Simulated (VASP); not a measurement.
Here is a VASP 6.6.1 calculation.

Contents of INCAR:

```
SYSTEM = GdSi2
PREC     = Accurate       ! precision mode
ENCUT    = 520            ! plane-wave cutoff, eV
EDIFF    = 1E-6           ! SCF threshold, eV
ISMEAR   = -1             ! smearing method
SIGMA    = 0.05           ! smearing width, eV
LREAL    = .FALSE.        ! projectors in reciprocal space
LASPH    = .TRUE.         ! aspherical terms in the spheres
NELM     = 150            ! most SCF steps
ALGO     = Normal         ! electronic algorithm
ISIF     = 2              ! what is computed and relaxed
LWAVE    = .FALSE.        ! write WAVECAR
LCHARG   = .FALSE.        ! write CHGCAR
ISPIN    = 2              ! spin polarisation
MAGMOM   = 7 0 0          ! initial moments
LORBIT   = 11             ! projections on sites
LMAXMIX  = 6              ! l up to which the mixer works
LDAU     = .TRUE.         ! DFT+U
LDAUTYPE = 2            
LDAUL    = 3 -1           ! shell
LDAUU    = 4 0            ! U, eV
LDAUJ    = 0 0          
LDAUPRINT= 1            
GGA      = CA             ! functional
NBANDS   = 24             ! bands
```

File KPOINTS:

```
Automatic mesh
0
G
  8 8 7
  0 0 0
```

POSCAR

```
GdSi2
1.0
    4.0593057695      0.0000000000      0.0000000000
   -2.0296528848      3.5154619181      0.0000000000
    0.0000000000      0.0000000000      4.0714962500
Gd Si
1 2
Direct
    0.0000000000      0.0000000000      0.0000000000
    0.6666666667      0.3333333333      0.5000000000
    0.3333333333      0.6666666667      0.5000000000
```

Potentials or basis: VASP PAW PBE potentials, release 64 (Gd, Si).

Run with:

```sh
$ cat potpaw_PBE.64/Gd/POTCAR potpaw_PBE.64/Si/POTCAR > POTCAR
$ mpirun -np 1 vasp_std > vasp.out
```

**Question.** Predict the net moment.

**Answer.** 7.05 μB per cell.

**Question.** Estimate the pressure.

**Answer.** -3.9 GPa.

**Question.** Estimate the site moments.

**Answer.** Gd +6.88; Si -0.02 μB.

Eigenvalues of the final occupation matrices:
```csv
site,spin,trace,eigenvalues
site 1 f,1,6.92,0.99 0.99 0.99 0.99 0.99 0.99 0.99
site 1 f,2,0.06,0.00 0.00 0.00 0.01 0.01 0.01 0.01
```

Caveat: the cell stands under tension; the PAW data sets were made with another functional, which shifts forces and pressure a little; spin-orbit coupling is left out, which moves the levels of the heavy elements. The state reached can hang on the start; a lower one may exist.

Time and hardware: the LDA+U single point behind this (3 atoms in its input) needed 62 s (wall time) on one MPI rank of Intel Xeon 6975P-C (Granite Rapids). The host was shared with other jobs.
